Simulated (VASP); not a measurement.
# HfIr3 (Pm-3m) in VASP: a series of runs, part 2 of 2

VASP 6.6.1. Earlier steps stand in the parts before.

### Step 3. Single point, r2SCAN (13.48 Å³/atom)

This run uses another cell than the first one, of 13.48 Å³/atom.

File POSCAR:

```
HfIr3
1.0
    3.7777072422      0.0000000000      0.0000000000
    0.0000000000      3.7777072422      0.0000000000
    0.0000000000      0.0000000000      3.7777072422
Hf Ir
1 3
Direct
    0.0000000000      0.0000000000      0.0000000000
    0.0000000000      0.5000000000      0.5000000000
    0.5000000000      0.0000000000      0.5000000000
    0.5000000000      0.5000000000      0.0000000000
```

File INCAR.step1:

```
SYSTEM = HfIr3
PREC = Accurate
ENCUT = 520
ISMEAR = 0
SIGMA = 0.1
LREAL = .False.
LASPH = .True.
NELM = 80
NBANDS = 26
GGA = PE
ALGO = Normal
EDIFF = 1E-4
LWAVE = .True.
LCHARG = .False.
```

File INCAR.step2:

```
SYSTEM = HfIr3
PREC = Accurate
ENCUT = 520
EDIFF = 1E-6
ISMEAR = 0
SIGMA = 0.1
LREAL = .False.
LASPH = .True.
NELM = 80
ALGO = Normal
ISIF = 2
LWAVE = .False.
LCHARG = .True.
METAGGA = R2SCAN
LMIXTAU = .True.
LELF = .True.
LVHAR = .True.
NBANDS = 26
ISTART = 1
```

File KPOINTS:

```
Automatic mesh
0
Gamma
  12 12 12
  0 0 0
```

Potentials or basis: VASP PAW PBE potentials, release 64 (Hf_pv, Ir).

The run is started by

```
$ cat potpaw_PBE.64/Hf_pv/POTCAR potpaw_PBE.64/Ir/POTCAR > POTCAR
$ cp INCAR.step1 INCAR
$ mpirun -np 1 vasp_std > vasp.out
$ cp INCAR.step2 INCAR
$ mpirun -np 1 vasp_std > vasp.out
```

OUTCAR:

```text
SYSTEM = HfIr3
   PREC = Accurate
   ENCUT = 520
   EDIFF = 1E-6
   ISMEAR = 0
   LREAL = .False.
   LASPH = .True.
   NELM = 80
   ISIF = 2
   METAGGA = R2SCAN
   ISTART = 1

 ion  position               nearest neighbor table
   1  0.000  0.000  0.000-   2 2.67   3 2.67   4 2.67   2 2.67   3 2.67   2 2.67   4 2.67   2 2.67
                             3 2.67   4 2.67   3 2.67   4 2.67
   2  0.000  0.500  0.500-   1 2.67   3 2.67   4 2.67   1 2.67   4 2.67   1 2.67   3 2.67   1 2.67
[... 894 lines left out ...]
     26      18.1425      0.00000

 [... further k-points ...]
[... 5 lines left out ...]
  --------------------------------------------------------------------------------------
  -------------------------------------------------------------------------------------
  Total       17.7097972     17.7097972     17.7097972      0.0000000     -0.0000000      0.0000000
  in kB      526.3071548    526.3071548    526.3071548      0.0000000     -0.0000000      0.0000000
  external PRESSURE =     526.3071548 kB  Pullay stress =       0.0000000 kB

 VOLUME and BASIS-vectors are now :
 -----------------------------------------------------------------------------
  energy-cutoff  :      520.00
  volume of cell :       53.91
      direct lattice vectors                 reciprocal lattice vectors
     3.777707242  0.000000000  0.000000000     0.264710825  0.000000000  0.000000000
     0.000000000  3.777707242  0.000000000     0.000000000  0.264710825  0.000000000
     0.000000000  0.000000000  3.777707242     0.000000000  0.000000000  0.264710825

 POSITION                                       TOTAL-FORCE (eV/Angst)
 -----------------------------------------------------------------------------------
      0.00000      0.00000      0.00000         0.000000      0.000000      0.000000
      0.00000      1.88885      1.88885         0.000000      0.000000      0.000000
      1.88885      0.00000      1.88885         0.000000      0.000000      0.000000
      1.88885      1.88885      0.00000         0.000000      0.000000      0.000000
 -----------------------------------------------------------------------------------
    total drift:                                0.000000      0.000000      0.000000

  FREE ENERGIE OF THE ION-ELECTRON SYSTEM (eV)
  ---------------------------------------------------
  free  energy   TOTEN  =      -204.7539189143 eV

  energy  without entropy=     -204.7407583488  energy(sigma->0) =     -204.74733863
```

OUTCAR.step1:

```text
SYSTEM = HfIr3
   PREC = Accurate
   ENCUT = 520
   ISMEAR = 0
   LREAL = .False.
   LASPH = .True.
[... 928 lines left out ...]
      0.00000      1.88885      1.88885         0.000000      0.000000      0.000000
      1.88885      0.00000      1.88885         0.000000      0.000000      0.000000
      1.88885      1.88885      0.00000         0.000000      0.000000      0.000000
 -----------------------------------------------------------------------------------
    total drift:                                0.000000      0.000000      0.000000

  FREE ENERGIE OF THE ION-ELECTRON SYSTEM (eV)
  ---------------------------------------------------
  free  energy   TOTEN  =       -38.3987485348 eV

  energy  without entropy=      -38.3846115261  energy(sigma->0) =      -38.39168003
```

OSZICAR.step1:

```text
N       E                     dE             d eps       ncg     rms          rms(c)
DAV:   1     0.349412491206E+03    0.34941E+03   -0.17251E+04  4368   0.142E+03
DAV:   2    -0.193649664575E+02   -0.36878E+03   -0.35285E+03  4372   0.444E+02
DAV:   3    -0.398525471624E+02   -0.20488E+02   -0.19541E+02  5386   0.101E+02
DAV:   4    -0.404659968797E+02   -0.61345E+00   -0.60947E+00  5166   0.172E+01
DAV:   5    -0.404809879039E+02   -0.14991E-01   -0.14980E-01  5262   0.247E+00    0.910E+01
DAV:   6    -0.388088679526E+02    0.16721E+01   -0.43956E+00  5806   0.184E+01    0.424E+01
DAV:   7    -0.384457388693E+02    0.36313E+00   -0.80282E-01  5232   0.554E+00    0.149E+01
DAV:   8    -0.384036652087E+02    0.42074E-01   -0.24454E-01  5458   0.464E+00    0.260E+00
DAV:   9    -0.383993686345E+02    0.42966E-02   -0.21620E-02  4878   0.144E+00    0.144E+00
DAV:  10    -0.383987820174E+02    0.58662E-03   -0.18021E-03  5536   0.242E-01    0.294E-01
DAV:  11    -0.383987485348E+02    0.33483E-04   -0.11323E-04  3278   0.826E-02
   1 F= -.38398749E+02 E0= -.38391680E+02  d E =-.141370E-01
```

It took 7.6 min on 1 thread of Intel Xeon Platinum 8259CL at 2.50GHz (Skylake/Cascade Lake), shared host; peak memory 0.25 GiB.

What came out:

```
Free energy            : -204.7539 eV
Pressure               : 52.6 GPa
Band gap on the k mesh : zero (an odd number of electrons rules out a gap without spin polarisation)
```

Caveat: the cell stands under pressure; the PAW data sets were made with another functional, which shifts forces and pressure a little; spin-orbit coupling is left out, which moves the levels of the heavy elements.

### Step 4. Single point, r2SCAN (13.94 Å³/atom)

This run uses another cell than the first one, of 13.94 Å³/atom.

File POSCAR:

```
HfIr3
1.0
    3.8201569441      0.0000000000      0.0000000000
    0.0000000000      3.8201569441      0.0000000000
    0.0000000000      0.0000000000      3.8201569441
Hf Ir
1 3
Direct
    0.0000000000      0.0000000000      0.0000000000
    0.0000000000      0.5000000000      0.5000000000
    0.5000000000      0.0000000000      0.5000000000
    0.5000000000      0.5000000000      0.0000000000
```

File INCAR.step1:

```
SYSTEM = HfIr3
PREC = Accurate ; ENCUT = 520
ISMEAR = 0 ; SIGMA = 0.1
LREAL = .False. ; LASPH = .True.
NELM = 80 ; NBANDS = 26
GGA = PE ; ALGO = Normal
EDIFF = 1E-4 ; LWAVE = .True.
LCHARG = .False.
```

File INCAR.step2:

```
SYSTEM = HfIr3
PREC = Accurate ; ENCUT = 520
EDIFF = 1E-6 ; ISMEAR = 0
SIGMA = 0.1 ; LREAL = .False.
LASPH = .True. ; NELM = 80
ALGO = Normal ; ISIF = 2
LWAVE = .False. ; LCHARG = .False.
METAGGA = R2SCAN ; LMIXTAU = .True.
NBANDS = 26 ; ISTART = 1
```

KPOINTS is that of step 3.

The run is started by

```
$ cat potpaw_PBE.64/Hf_pv/POTCAR potpaw_PBE.64/Ir/POTCAR > POTCAR
$ cp INCAR.step1 INCAR
$ mpirun -np 1 vasp_std > vasp.out
$ cp INCAR.step2 INCAR
$ mpirun -np 1 vasp_std > vasp.out
```

Wall time 7.1 min (1 thread of Intel Xeon Platinum 8259CL at 2.50GHz (Skylake/Cascade Lake), shared host); peak memory 0.25 GiB.

The run converged. Its results:

```
Free energy            : -205.2590 eV
Pressure               : 35.9 GPa
Band gap on the k mesh : zero (an odd number of electrons rules out a gap without spin polarisation)
```

Levels at points of the mesh, in eV from the Fermi level:
| k point | band 15 | band 16 | band 17 | band 18 | band 19 | band 20 | band 21 | band 22 | band 23 | band 24 |
| --- | --- | --- | --- | --- | --- | --- | --- | --- | --- | --- |
| (0.00, 0.00, 0.00) | -0.01 | 1.65 | 2.39 | 2.39 | 2.39 | 3.31 | 3.31 | 3.31 | 5.60 | 5.60 |
| (0.50, 0.00, 0.00) | -2.02 | -1.40 | -1.26 | -1.26 | 0.41 | 2.27 | 2.27 | 2.40 | 3.65 | 4.30 |
| (0.50, 0.50, 0.00) | -2.01 | -1.93 | -1.93 | -1.92 | -0.93 | -0.69 | 3.31 | 3.31 | 3.98 | 4.05 |
| (0.50, 0.50, 0.50) | -2.01 | -0.18 | 0.98 | 0.98 | 0.98 | 1.73 | 1.73 | 1.73 | 4.69 | 4.69 |

Caveat: the cell stands under pressure; the PAW data sets were made with another functional, which shifts forces and pressure a little; spin-orbit coupling is left out, which moves the levels of the heavy elements.

### Step 5. Summary

| cell | gap on the mesh (eV) | pressure (GPa) |
| --- | --- | --- |
| a = 4.019 Å, 4 atoms | none | -15.3 |
| a = 3.778 Å, 4 atoms | none | 52.6 |
| a = 3.820 Å, 4 atoms | none | 35.9 |

Alike in all rows: task single point; level r2SCAN; potentials or basis VASP PAW PBE potentials, release 64 (Hf_pv, Ir); no spin polarisation; k mesh 12 × 12 × 12; cutoff (eV) 520; smearing gaussian 0.1 eV.

Caveats: the PAW data sets were made with another functional, which shifts forces and pressure a little; spin-orbit coupling is left out, which moves the levels of the heavy elements; the cell stands under pressure (at least some runs); the cell stands under tension (at least some runs).

Total energies depend on the potentials used, so only differences within one code and one set of settings carry meaning.
